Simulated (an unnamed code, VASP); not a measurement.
**Cross-check of CO2 between VASP and the unnamed code**

Wanted: the spread between two codes on one cell, functional and k mesh. The structure shown comes from an earlier run, which isn't shown and may have moved the atoms alone.

Calculated with the unnamed code; plane waves, with VASP 6.6.1 beside it; LDA.

## 1. Starting point

The structure is tetragonal, space group I-42d (No. 122). Conventional cell: a = 3.804 Å, b = 3.804 Å, c = 5.224 Å, α = 90.00°, β = 90.00°, γ = 90.00°. Nearest to C lie 4 O at 1.39 Å. Nearest to O lie 2 C at 1.39 Å. Farther neighbours and most contacts between anions are not listed.

## 2. The unnamed code: elastic constants, LDA, pair 1

The unnamed code runs on its default PAW (the set named soft_2) files.

Elastic constants are differences of stresses under small strains, so they test the stress and the mesh.

File input.yaml:

```yaml
crystal:
  lattice:
    - [-1.9019579066, 1.9019579066, 2.6121944746]
    - [1.9019579066, -1.9019579066, 2.6121944746]
    - [1.9019579066, 1.9019579066, -2.6121944746]
  atoms:
    - { symbol: C, position: [0.75, 0.25, 0.5] }
    - { symbol: C, position: [0.0, 0.0, 0.0] }
    - { symbol: O, position: [0.6695942281, 0.125, 0.0445942281] }
    - { symbol: O, position: [0.0804057719, 0.625, 0.9554057719] }
    - { symbol: O, position: [0.375, 0.3304057719, 0.4554057719] }
    - { symbol: O, position: [0.875, 0.9195942281, 0.5445942281] }
kpoints:
  mp_grid: { grid: [1, 1, 1] }
hamiltonian:
  xc: lda
scf:
  occupations: { method: gaussian, width: 0.02 }
output:
  forces: true
  stress: true
  eigenvalues: true
elastic:
  mode: relaxed_ion
  stencil: two_point
```

Command:

```sh
$ dft run input.yaml --threads 4 --pin off --max-ram 16384MiB --backend cpu --events-out ev --progress --plain --runs-dir out
```

Numbers of over 12 decimals in the logs are rounded to 6 here.

What it wrote:

```text
Engine: dft, aarch64-unknown-linux-gnu
Pseudopotentials: kind: paw
Pseudopotential: C, paw, valence charge 4, recommended cutoff 420 eV (normal), C.paw
Pseudopotential: O, paw, valence charge 6, recommended cutoff 420 eV (normal), O.paw
Functional definition: SPW92
  exchange = slater_x
  correlation = pw_c
Crystal: 6 atoms, lattice volume = 37.798 Å³
Basis set: ecut = 420 eV, 733 PW (Γ)
Bands: 22, of which v1, the nominal top of the filled ones, is band 16 counted from 1 (15 counted from 0)
Symmetry: 8 space group operations
Space group: I-42d (ITA 122), of the structure as read, at distance tolerance 3.4e-5 Å
k-points: 1
Non-local potential: C, projectors of the file, l = 0: 2, l = 1: 2, l = 2: 1
Non-local potential: O, projectors of the file, l = 0: 2, l = 1: 2, l = 2: 1
PAW form: soft (Blöchl's): semilocal exchange-correlation on the pseudo side does not see the compensation charge
PAW frozen core: C, regenerated for the run's functional, and the local potential with it (the file was generated under x = pbe(κ = 0.804, μ = 0.219515), c = pbe(β = 0.066725))
PAW frozen core: O, regenerated for the run's functional, and the local potential with it (the file was generated under x = pbe(κ = 0.804, μ = 0.219515), c = pbe(β = 0.066725))
PAW one-centre angular grid: C, 110 points (default); XC on 64 Gauss nodes
PAW one-centre angular grid: O, 110 points (default); XC on 64 Gauss nodes
Initial density: superposition of atomic densities (neutral atoms: chi_scale 0, normalization atom), corrected by the library's trained network
Initial wavefunctions: pseudopotential atomic-orbital guess
Functional: x = slater, c = lda
SCF iter   1: F=—  HF=-2703.600508 eV  |F-HF|=—  |Δ(HF+E_count)|=         —  Δρ=2.67e-2  dr2=1.45e-1  ethr=1.77e-3  ⟨swp⟩=7.0  Hψ=107  notcnv=0
preconditioner: auto → none  [insulator: Δε(μ)=6.534 eV  Ē_g=19.103 eV  σ=0.020 eV  W_gap=1.00  n_scr=14 (ndim 8)  ℏωp=34.2 eV  f_vac=0.000  D(μ)=0.00/eV (n_scr^D=0)  ε∞_Penn≈4.2]
SCF iter   2: F=—  HF=-2703.554131 eV  |F-HF|=—  |Δ(HF+E_count)|=   4.64e-2  Δρ=9.64e-3  dr2=1.53e-2  ethr=4.55e-4  ⟨swp⟩=3.0  Hψ=50  notcnv=0  defer=1
SCF iter   3: F=—  HF=-2703.550416 eV  |F-HF|=—  |Δ(HF+E_count)|=   3.72e-3  Δρ=1.75e-3  dr2=3.68e-4  ethr=4.79e-5  ⟨swp⟩=2.0  Hψ=37  notcnv=0  defer=1
SCF iter   4: F=—  HF=-2703.550494 eV  |F-HF|=—  |Δ(HF+E_count)|=   7.81e-5  Δρ=2.66e-4  dr2=8.11e-6  ethr=1.15e-6  ⟨swp⟩=2.0  Hψ=31  notcnv=0  defer=1
SCF iter   5: F=—  HF=-2703.550506 eV  |F-HF|=—  |Δ(HF+E_count)|=   1.24e-5  Δρ=3.81e-5  dr2=2.93e-7  ethr=2.53e-8  ⟨swp⟩=2.0  Hψ=32  notcnv=0  defer=1
SCF iter   6: F=—  HF=-2703.550494 eV  |F-HF|=—  |Δ(HF+E_count)|=   1.23e-5  Δρ=2.84e-6  dr2=1.08e-9  ethr=9.16e-10  ⟨swp⟩=2.0  Hψ=32  notcnv=0  defer=1
SCF iter   7: F=—  HF=-2703.550494 eV  |F-HF|=—  |Δ(HF+E_count)|=  1.16e-10  Δρ=4.06e-7  dr2=2.66e-11  ethr=3.39e-12  ⟨swp⟩=2.0  Hψ=35  notcnv=0  defer=1
SCF iter   8: F=—  HF=-2703.550494 eV  |F-HF|=—  |Δ(HF+E_count)|=  5.00e-12  Δρ=3.78e-8  dr2=1.37e-13  ethr=8.30e-14 (applied; sched 1.00e-12)  ⟨swp⟩=2.0  Hψ=37  notcnv=0  defer=1
SCF iter   9: F=-2703.550494 eV  HF=-2703.550494 eV  |F-HF|=0.00e0  |Δ(HF+E_count)|=  9.09e-13  Δρ=4.30e-9  dr2=2.97e-15  ethr=1.00e-12  ⟨swp⟩=8.0  Hψ=82  notcnv=0
SCF 1 converged in 9 iterations: F = -2703.550494 eV  dr2 = 2.97e-15
  greatest PAW one-centre occupation: 0.862 electrons in one spin orbital (limit 2), on the O atom at site 4 (counted from 0), in its partial waves of l = 0
relax step   1: F+E_penalty+E_count = -2703.55049380 eV  Δ(F+E_penalty+E_count) = +0.000e0 eV  max|allowed force component| = 2.827e-4 eV/Å  Δτ_max = 0.0000 Å  (9 SCF iters, accepted)
[...]
relax step   2: F+E_penalty+E_count = -2703.55041210 eV  Δ(F+E_penalty+E_count) = -1.305e-4 eV  max|allowed force component| = 8.071e-4 eV/Å  Δτ_max = 0.0014 Å  (7 SCF iters, accepted)
[...]
relax step   3: F+E_penalty+E_count = -2703.55041212 eV  Δ(F+E_penalty+E_count) = -2.277e-8 eV  max|allowed force component| = 2.588e-6 eV/Å  Δτ_max = 0.0000 Å  (8 SCF iters, accepted)
iter 1 solved again at ethr=1.00e-12 eV; its pass at ethr=3.10e-3 eV (dr2=3.97e-13 eV) is discarded
SCF iter   1: F=—  HF=-2703.550412 eV  |F-HF|=—  |Δ(HF+E_count)|=         —  Δρ=2.39e-9  dr2=1.03e-15  ethr=1.00e-12  ⟨swp⟩=2.0  Hψ=122  notcnv=0
iter 2 did not close the SCF: its close was put off for the readings that it lacked (scf_convergence_deferred on its scf_iter line)
SCF iter   2: F=-2703.550412 eV  HF=-2703.550412 eV  |F-HF|=0.00e0  |Δ(HF+E_count)|=  4.55e-13  Δρ=1.48e-9  dr2=4.26e-16  ethr=3.13e-16 (applied; sched 1.00e-12)  ⟨swp⟩=3.0  Hψ=47  notcnv=0
iter 3 did not close the SCF: its close was put off for the readings that it lacked (scf_convergence_deferred on its scf_iter line)
SCF iter   3: F=-2703.550412 eV  HF=-2703.550412 eV  |F-HF|=4.55e-13  |Δ(HF+E_count)|=  9.09e-13  Δρ=9.03e-10  dr2=1.50e-16  ethr=3.13e-16 (applied; sched 1.00e-12)  ⟨swp⟩=1.0  Hψ=22  notcnv=0
iter 4 did not close the SCF: its close was put off for the readings that it lacked (scf_convergence_deferred on its scf_iter line)
SCF iter   4: F=-2703.550412 eV  HF=-2703.550412 eV  |F-HF|=4.55e-13  |Δ(HF+E_count)|=    0.00e0  Δρ=5.46e-10  dr2=5.31e-17  ethr=3.13e-16 (applied; sched 1.00e-12)  ⟨swp⟩=1.0  Hψ=22  notcnv=0
iter 5 did not close the SCF: its close was put off for the readings that it lacked (scf_convergence_deferred on its scf_iter line)
SCF iter   5: F=-2703.550412 eV  HF=-2703.550412 eV  |F-HF|=9.09e-13  |Δ(HF+E_count)|=  9.09e-13  Δρ=4.12e-10  dr2=3.02e-17  ethr=3.13e-16 (applied; sched 1.00e-12)  ⟨swp⟩=1.0  Hψ=22  notcnv=0
SCF iter   6: F=-2703.550412 eV  HF=-2703.550412 eV  |F-HF|=4.55e-13  |Δ(HF+E_count)|=  4.55e-13  Δρ=3.01e-10  dr2=1.62e-17  ethr=1.00e-12  ⟨swp⟩=1.0  Hψ=48  notcnv=0
SCF 48 converged in 6 iterations: F = -2703.550412 eV  dr2 = 1.62e-17
SCF converged after 12 iterations
Free energy (F): -2703.550494 eV
Harris-Foulkes:  -2703.550494 eV  (|F-HF|=4.55e-13)
Internal energy: -2703.550494 eV  (E = F + TS)
E sigma→0 (E₀):  -2703.550494 eV
Fermi energy:    11.674422 eV
--- Per-component energies (eV) ---
  E_band       = -31.168530
  E_kinetic    = 881.932519
  E_local      = -1390.734891  (includes V_loc(G=0)·N_el)
  E_nonlocal   = 256.432093
  E_hartree    = 437.679536
  E_xc         = -384.541958
  E_vxc        = -490.577993  (∫ρ·V_xc dr)
  E_paw        = -773.301540  (= ΣΔE_a)
  E_vpaw       = -163.589507  (= ΣTr[D̂ρ^β])
  E_aug_tail   = 0.010178  (compensation charges beyond the density's cutoff)
  E_ewald      = -1731.539782
  E_core_change = 0.513351  (= ΣΔE_core)
  E_smearing   = -0.000000  (= −TS)
  E_closure    = 0.000000  (closes the sum)
  Σ components = -2703.550494   (vs F -2703.550494, Δ=0.00e0)
--- Forces (eV/Å), atoms counted from 1 ---
  atom   1  C     -0.00000000    -0.00000000    -0.00000000
  atom   2  C     -0.00000000     0.00000000    -0.00000000
  atom   3  O      0.00000000     0.00000000    -0.00000000
  atom   4  O      0.00000000    -0.00000000    -0.00000000
  atom   5  O     -0.00000000     0.00000000     0.00000000
  atom   6  O      0.00000000     0.00000000    -0.00000000
  max |Σ_I F_I| component: 3.64e-23 eV/Å
--- Stress (GPa, compression-positive) ---
       -0.010847      -0.000000       0.000000
        0.000000      -0.010847      -0.000000
        0.000000      -0.000000       0.004102
  P = ⅓ Tr σ = -0.0059 GPa (-0.059 kbar)
--- Band table (eV) ---
  k-point 0: bands = [... 12 lower, 5.7418, 7.2596, 7.2596, 8.4029, 14.9460, 18.3104, 18.3856, 18.8769, ... 2 higher]
--- Elastic constants: 4 strain directions × 2 members + reference (group order 8) ---
  dense FFT box of the reference and of every strained cell: 27×27×27
  strains applied: 11, 33, 23, 12; error gains: componentwise 1.00 (the most a stress slope's error grows in a printed constant), spectral 1.41 (1 for all six strains in a standard setting)
  reference relaxed by the batch: 3 steps; max|allowed force component| 2.83e-4 eV/Å at the deck's positions, 8.92e-10 at the last accepted step, 4.24e-10 by the solve of record
  largest displacement 7.9e-6 Å; the constants are those of the deck's cell at these positions:
  atoms:
    - { symbol: C, position: [0.75, 0.250000, 0.500000] }
    - { symbol: C, position: [0, 0, 0] }
    - { symbol: O, position: [0.669592, 0.125, 0.044592] }
    - { symbol: O, position: [0.080408, 0.625, 0.955408] }
    - { symbol: O, position: [0.375, 0.330408, 0.455408] }
    - { symbol: O, position: [0.875, 0.919592, 0.544592] }
  C = ∂σ_k/∂η_j (tension-positive GPa; Voigt order 11 22 33 23 13 12):
       664.469    -27.910    106.215      0.000      0.000      0.000
       -27.910    664.469    106.215     -0.000      0.000      0.000
       105.921    105.921    421.861      0.000      0.000      0.000
        -0.000     -0.000      0.000    262.163      0.000      0.000
         0.000      0.000      0.000      0.000    262.163     -0.000
         0.000      0.000      0.000      0.000      0.000    164.096
  reference stress σ⁰ (GPa):      0.011      0.011     -0.004      0.000     -0.000      0.000
  C* (energy form; C + prestress term) asymmetry max|C*_kj − C*_jk| = 3.089e-1 GPa — a small one proves nothing (zero by symmetry where the batch's group is 432, −43m or m−3m); a large one is finite-difference/SCF noise where every solve meets its electron count
  moduli (Voigt/Reuss/Hill, GPa): K = 235.47/232.99/234.23   G = 242.12/223.68/232.90   E = 524.77   ν = 0.127
  mechanically stable: yes (min eigenvalue of sym C = 164.10 GPa)
  strain η (Voigt 11):  stress-route row diagonal C_11 = 664.47 GPa, energy-path curvature d²(F+E_count+ΔE)/dδ²/Ω₀ = 656.09 GPa
         δ    σ_11 (GPa)             F (eV)   n_scf  n_hpsi   n_pw
    -2.000e-3      -1.3252       -2703.5511407       6     295    733   relax 5 steps, max|allowed force component| 5.27e-6 eV/Å
     2.000e-3       1.3327       -2703.5491930       6     294    733   relax 4 steps, max|allowed force component| 1.84e-6 eV/Å
  strain η (Voigt 33):  stress-route row diagonal C_33 = 421.86 GPa, energy-path curvature d²(F+E_count+ΔE)/dδ²/Ω₀ = 428.00 GPa
         δ    σ_33 (GPa)             F (eV)   n_scf  n_hpsi   n_pw
    -2.000e-3      -0.8525       -2703.5511893       6     296    733   relax 3 steps, max|allowed force component| 2.78e-7 eV/Å
     2.000e-3       0.8349       -2703.5493694       6     269    733   relax 3 steps, max|allowed force component| 2.60e-7 eV/Å
  strain η (Voigt 23):  stress-route row diagonal C_44 = 262.16 GPa, energy-path curvature d²(F+E_count+ΔE)/dδ²/Ω₀ = 259.56 GPa
         δ    σ_23 (GPa)             F (eV)   n_scf  n_hpsi   n_pw
    -2.000e-3      -0.5243       -2703.5503659       6     296    733   relax 7 steps, max|allowed force component| 1.68e-5 eV/Å
     2.000e-3       0.5243       -2703.5503659       6     294    733   relax 5 steps, max|allowed force component| 8.86e-6 eV/Å
  strain η (Voigt 12):  stress-route row diagonal C_66 = 164.10 GPa, energy-path curvature d²(F+E_count+ΔE)/dδ²/Ω₀ = 162.99 GPa
         δ    σ_12 (GPa)             F (eV)   n_scf  n_hpsi   n_pw
    -2.000e-3      -0.3282       -2703.5504121       6     299    733   relax 6 steps, max|allowed force component| 8.03e-7 eV/Å
     2.000e-3       0.3282       -2703.5504121       6     295    733   relax 3 steps, max|allowed force component| 2.59e-6 eV/Å
```

Run time: 6 s. Hardware: 4 threads of Arm Neoverse V1, shared host; peak memory 0.26 GiB.

(Continued in part 2 of 3.)

[Lines on the potential files, build, host, timing and source positions are cut from VASP's logs without a mark.]

[Logs are printed without paths, hosts, clocks, repeated set-up lines and the standing remarks that a program may print on its own settings, such as how far it seeks lower states.]

[Hosts, paths, dates, database ids (printed as entryN), source tags and the programs' standing remarks are cut or masked in the printed files.]

[VASP runs that did not converge can be left out without a line of their own.]
